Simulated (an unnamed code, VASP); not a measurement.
# ZnH2S2: VASP beside the unnamed code

One calculation is typed for both programs; each brings its own data sets. How far apart do they land? The two relaxations start from unlike cells of this crystal (the structure described is the unnamed code's start), so only their ends are compared.

Program: the unnamed code. Level of theory: plane waves, with VASP 6.6.1 beside it; PBE. Results are calculated unless marked as measured.

The structure was built from a prototype and need not be the compound's stable phase.

### 1. The starting structure

The structure is trigonal, space group P-3m1 (No. 164). The conventional cell has a = 3.786 Å, b = 3.786 Å, c = 5.219 Å, α = 90.00°, β = 90.00°, γ = 120.00°. Nearest to Zn lie 6 S at 2.48 Å. Nearest to S lie 1 H at 1.15 Å and 3 Zn at 2.48 Å. Nearest to H lie 1 S at 1.15 Å. As first built, before any earlier steps moved the atoms or strained the cell (in the runner's words): all Mn replaced by Zn and O replaced by S in the P-3m1 structure of MnH2O2. Farther neighbours and most contacts between anions are not listed.

Structure file:

```cif
data_structure
_symmetry_space_group_name_H-M 'P 1'
_symmetry_Int_Tables_number 1
_cell_length_a 3.7858
_cell_length_b 3.7858
_cell_length_c 5.2186
_cell_angle_alpha 90.000
_cell_angle_beta 90.000
_cell_angle_gamma 120.000
_cell_volume 64.77
loop_
_atom_site_label
_atom_site_type_symbol
_atom_site_fract_x
_atom_site_fract_y
_atom_site_fract_z
_atom_site_occupancy
Zn1 Zn 0.00000 0.00000 0.00000 1
S2 S 0.66667 0.33333 0.77400 1
S3 S 0.33333 0.66667 0.22600 1
H4 H 0.66667 0.33333 0.55400 1
H5 H 0.33333 0.66667 0.44600 1
```

### 2. VASP: relaxation of cell and atoms, PBE

The relaxed volume is the usual yardstick between codes: in a stiff, nearly cubic crystal its relative difference is about their pressure difference at one cell divided by the bulk modulus.

Lines of VASP's logs that name or quote its potential files are left out.

Input file INCAR:

```
SYSTEM = ZnH2S2
PREC = Accurate
ENCUT = 500
EDIFF = 1E-07
NELM = 120
ISMEAR = -1
SIGMA = 0.05
LREAL = .FALSE.
ALGO = Normal
GGA = PE
NBANDS = 19
LORBIT = 11
LWAVE = .FALSE.
LCHARG = .FALSE.
ISIF = 3
IBRION = 2
NSW = 80
EDIFFG = -0.005
LASPH = .TRUE.
GGA_COMPAT = .FALSE.
NELMIN = 4
EFERMI = MIDGAP
KPAR = 2
```

Input file POSCAR:

```
ZnH2S2
1.0
    3.9008061946      0.0000000173      0.0000000000
   -1.9504025671      3.3781967060      0.0000000000
    0.0000000000      0.0000000000      6.0688419374
Zn S H
1 2 2
Direct
    0.0000000000      0.0000000000      0.0000000000
    0.6666666667      0.3333333333      0.8023620024
    0.3333333333      0.6666666667      0.1976379976
    0.6666666667      0.3333333333      0.5791806998
    0.3333333333      0.6666666667      0.4208193002
```

Input file KPOINTS:

```
Automatic mesh
0
Gamma
7 7 5
0 0 0
```

The projector-augmented-wave data sets are Zn, S and H (PBE family, release 64).

Started as:

```
mpirun -np 2 vasp_std
```

Numbers of over 12 decimals in the logs are rounded to 6 here.

What it wrote:

```text
[banner, memory and clock lines left out]
running    2 mpi-ranks, on    1 nodes
 distrk:  each k-point on    1 cores,    2 groups
 distr:  one band on    1 cores,    1 groups

 POSCAR found type information on POSCAR ZnS H
 POSCAR found :  3 types and       5 ions
 LDA part: xc-table for (Slater+PW92), standard interpolation
 POSCAR, INCAR and KPOINTS ok, starting setup
 FFT: planning ... GRIDC
 FFT: planning ... GRID_SOFT
 FFT: planning ... GRID
 WAVECAR not read
 entering main loop
       N       E                     dE             d eps       ncg     rms          rms(c)
DAV:   1     0.159448819714E+03    0.15945E+03   -0.11914E+04  1216   0.137E+03
DAV:   2    -0.205988370289E+01   -0.16151E+03   -0.15517E+03  1325   0.290E+02
DAV:   3    -0.178893643778E+02   -0.15829E+02   -0.15710E+02  1518   0.920E+01
DAV:   4    -0.182131382396E+02   -0.32377E+00   -0.32331E+00  1492   0.132E+01
DAV:   5    -0.182184913711E+02   -0.53531E-02   -0.53524E-02  1526   0.173E+00    0.123E+01
DAV:   6    -0.174931452942E+02    0.72535E+00   -0.14807E+00  1727   0.332E+01    0.801E+00
DAV:   7    -0.174124001656E+02    0.80745E-01   -0.95751E-01  1345   0.631E+00    0.272E+00
DAV:   8    -0.174054920278E+02    0.69081E-02   -0.42469E-02  1420   0.168E+00    0.805E-01
DAV:   9    -0.174046972602E+02    0.79477E-03   -0.11860E-02  1404   0.133E+00    0.242E-01
DAV:  10    -0.174047525873E+02   -0.55327E-04   -0.82321E-04  1672   0.689E-01    0.108E-01
DAV:  11    -0.174049518072E+02   -0.19922E-03   -0.42279E-04  1258   0.205E-01    0.221E-02
DAV:  12    -0.174049525070E+02   -0.69977E-06   -0.26485E-05  1599   0.426E-02    0.200E-02
DAV:  13    -0.174049591477E+02   -0.66408E-05   -0.11065E-05  1261   0.378E-02    0.345E-03
DAV:  14    -0.174049592853E+02   -0.13762E-06   -0.53346E-07  1598   0.907E-03    0.152E-03
DAV:  15    -0.174049594777E+02   -0.19237E-06   -0.23080E-07  1060   0.399E-03    0.723E-04
DAV:  16    -0.174049595036E+02   -0.25910E-07   -0.42960E-08  1108   0.196E-03
   1 F= -.17404960E+02 E0= -.17404960E+02  d E =-.174050E+02
[... from here on, the cycles between the ionic steps are left out ...]
   2 F= -.17405065E+02 E0= -.17405065E+02  d E =-.105986E-03
   3 F= -.17405076E+02 E0= -.17405076E+02  d E =-.116525E-03
   5 F= -.17405112E+02 E0= -.17405112E+02  d E =-.363794E-04
   6 F= -.17405175E+02 E0= -.17405175E+02  d E =-.625772E-04
   7 F= -.17405351E+02 E0= -.17405351E+02  d E =-.238519E-03
   8 F= -.17405660E+02 E0= -.17405660E+02  d E =-.548061E-03
   9 F= -.17406100E+02 E0= -.17406100E+02  d E =-.987274E-03
  10 F= -.17406326E+02 E0= -.17406326E+02  d E =-.121393E-02
  11 F= -.17406349E+02 E0= -.17406349E+02  d E =-.224045E-04
  12 F= -.17406450E+02 E0= -.17406450E+02  d E =-.123390E-03
  13 F= -.17406118E+02 E0= -.17406118E+02  d E =0.331633E-03
 trial-energy change:    0.000332  1 .order    0.000327   -0.000189    0.000844
 step:   0.4217(harm=  0.4301)  dis= 0.00078  next Energy=   -17.406467 (dE=-0.169E-04)
 bond charge predicted
       N       E                     dE             d eps       ncg     rms          rms(c)
DAV:   1    -0.174064127039E+02   -0.29460E-03   -0.25764E-02  1304   0.134E+00    0.141E-01
DAV:   2    -0.174064766256E+02   -0.63922E-04   -0.27715E-03  1570   0.729E-01    0.408E-02
DAV:   3    -0.174064686029E+02    0.80228E-05   -0.18223E-04  1430   0.101E-01    0.234E-02
DAV:   4    -0.174064668014E+02    0.18015E-05   -0.24520E-05  1348   0.389E-02    0.120E-02
DAV:   5    -0.174064664080E+02    0.39336E-06   -0.99401E-07  1532   0.303E-02    0.589E-03
DAV:   6    -0.174064666041E+02   -0.19612E-06   -0.55551E-07  1311   0.628E-03    0.283E-03
DAV:   7    -0.174064666440E+02   -0.39903E-07   -0.43290E-08   647   0.175E-03
  14 F= -.17406467E+02 E0= -.17406467E+02  d E =-.169193E-04
 curvature:  -0.41 expect dE=-0.574E-05 dE for cont linesearch -0.313E-08
 trial: gam= 0.17974 g(F)=  0.489E-06 g(S)=  0.134E-04 ort =-0.108E-05 (trialstep = 0.197E+01)
 search vector abs. value=  0.185E-04
 reached required accuracy - stopping structural energy minimisation
```

Hardware: 2 MPI ranks of Intel Xeon 6975P-C (Granite Rapids), shared host.

OUTCAR, selected parts (step 2):

```text
ion  position               nearest neighbor table
   1  0.000  0.000  0.000-   3 2.55   2 2.55   3 2.55   2 2.55   2 2.55   3 2.55
   2  0.667  0.333  0.802-   4 1.35   1 2.55   1 2.55   1 2.55
   3  0.333  0.667  0.198-   5 1.35   1 2.55   1 2.55   1 2.55
   4  0.667  0.333  0.579-   2 1.35
   5  0.333  0.667  0.421-   3 1.35

  LATTYP: Found a hexagonal cell.
 ALAT       =     3.9008061946
 C/A-ratio  =     1.5557917094

 Subroutine GETGRP returns: Found 12 space group operations
 (whereof 12 operations were pure point group operations)

The static configuration has the point symmetry D_3d.

 Found     32 irreducible k-points:

   k-points           NKPTS =     32   k-points in BZ     NKDIM =     32   number of bands    NBANDS=     19

   dimension x,y,z NGX =    28 NGY =   28 NGZ =   48
   dimension x,y,z NGXF=    56 NGYF=   56 NGZF=   96

   ENCUT  =  500.0 eV  36.75 Ry    6.06 a.u.   7.11  7.11 11.06*2*pi/ulx,y,z

   NELECT =      26.0000    total number of electrons

 k-points in reciprocal lattice and weights: Automatic mesh
   0.00000000  0.00000000  0.00000000       0.004
   0.14285714  0.00000000  0.00000000       0.024
   0.28571429 -0.00000000  0.00000000       0.024
   0.42857143  0.00000000  0.00000000       0.024
   0.14285714  0.14285714  0.00000000       0.024
   0.28571429  0.14285714  0.00000000       0.049
   0.42857143  0.14285714  0.00000000       0.024
   0.28571429  0.28571429  0.00000000       0.024
   0.00000000  0.00000000  0.20000000       0.008
[...]
0.42857143  0.14285714  0.40000000       0.049
   0.28571429  0.28571429  0.40000000       0.049

 average (electrostatic) potential at core
       1 -37.2612       2 -89.7233       3 -89.7233       4 -36.8716       5 -36.8716

 E-fermi :   2.1662

 k-point     1 :       0.0000    0.0000    0.0000
  band No.  band energies     occupation
    ...
      9      -2.4780      2.00000
     10       0.4875      2.00000
     11       0.4875      2.00000
     12       0.6154      2.00000
     13       0.6154      2.00000
     14       3.3003      0.00000
     15       4.4484      0.00000
     16       6.5330      0.00000
     17       7.7214      0.00000
     18       7.7214      0.00000
    ...

 k-point     2 :       0.1429    0.0000    0.0000
  band No.  band energies     occupation
    ...
      9      -2.4786      2.00000
     10      -0.7024      2.00000
     11      -0.0701      2.00000
     12       0.2483      2.00000
     13       0.9257      2.00000
     14       4.1650      0.00000
     15       5.1219      0.00000
     16       5.9844      0.00000
     17       7.9880      0.00000
     18       8.1042      0.00000
    ...

 k-point     3 :       0.2857   -0.0000    0.0000
  band No.  band energies     occupation
    ...
      9      -2.7222      2.00000
     10      -1.9755      2.00000
     11      -0.7021      2.00000
     12      -0.6783      2.00000
     13       1.0321      2.00000
     14       4.6343      0.00000
     15       5.3182      0.00000
     16       6.7226      0.00000
     17       7.7951      0.00000
     18       8.3126      0.00000
    ...

  Total        0.0215552      0.0215552     -0.0215510      0.0000000      0.0000000     -0.0000000
  in kB        0.4210343      0.4210341     -0.4209523      0.0000001      0.0000000     -0.0000000
  external PRESSURE =       0.1403721 kB  Pullay stress =       0.0000000 kB

  energy-cutoff  :      500.00
  volume of cell :       82.02
      direct lattice vectors                 reciprocal lattice vectors
     3.898734799  0.000000017  0.000000000     0.256493465  0.148086555 -0.000000000
    -1.949366870  3.376402826  0.000000000    -0.000000001  0.296173191 -0.000000000
     0.000000000  0.000000000  6.231139118    -0.000000000 -0.000000000  0.160484300

 POSITION                                       TOTAL-FORCE (eV/Angst)
 -----------------------------------------------------------------------------------
      0.00000      0.00000      0.00000        -0.000000      0.000000     -0.000000
      1.94937      1.12547      5.02969        -0.000000     -0.000000     -0.001287
      0.00000      2.25094      1.20145         0.000000      0.000000      0.001287
      1.94937      1.12547      3.67589         0.000000      0.000000      0.001846
      0.00000      2.25094      2.55525        -0.000000     -0.000000     -0.001846
 -----------------------------------------------------------------------------------
    total drift:                               -0.000000     -0.000000     -0.000000

  FREE ENERGIE OF THE ION-ELECTRON SYSTEM (eV)
  ---------------------------------------------------
  free  energy   TOTEN  =       -17.4064666440 eV

  energy  without entropy=      -17.4064666440  energy(sigma->0) =      -17.40646664

 reached required accuracy - stopping structural energy minimisation

 total charge
# of ion       s       p       d       tot
------------------------------------------
    1        0.437   0.361   9.813  10.610
    2        1.330   2.429   0.000   3.758
    3        1.330   2.429   0.000   3.758
    4        0.553   0.037   0.000   0.589
    5        0.553   0.037   0.000   0.589
--------------------------------------------------
tot          4.202   5.291   9.813  19.306

[... 3 further parts left out ...]
```

CONTCAR:

```
ZnH2S2
   1.00000000000000
     3.8987347988142709    0.0000000169463927    0.0000000000000000
    -1.9493668697869588    3.3764028256910152    0.0000000000000001
     0.0000000000000001    0.0000000000000001    6.2311391176612902
  Zn              S               H
     1     2     2
Direct
     0.0000000000000000    0.0000000000000000    0.0000000000000000
     0.6666666667000030    0.3333333332999970    0.8071862431533092
     0.3333333332999970    0.6666666667000030    0.1928137568466909
     0.6666666667000030    0.3333333332999970    0.5899230555528066
     0.3333333332999970    0.6666666667000030    0.4100769444471936
```

The run keeps the 12 symmetry operations of its start, so it cannot find a distortion of lower symmetry.

(Continued in part 2 of 2.)

[Lines on the potential files, build, host, timing and source positions are cut from VASP's logs without a mark.]

[Logs are printed without paths, hosts, clocks, repeated set-up lines and the standing remarks that a program may print on its own settings, such as how far it seeks lower states.]

[Hosts, paths, dates, database ids (printed as entryN), source tags and the programs' standing remarks are cut or masked in the printed files.]

[VASP runs that did not converge can be left out without a line of their own.]
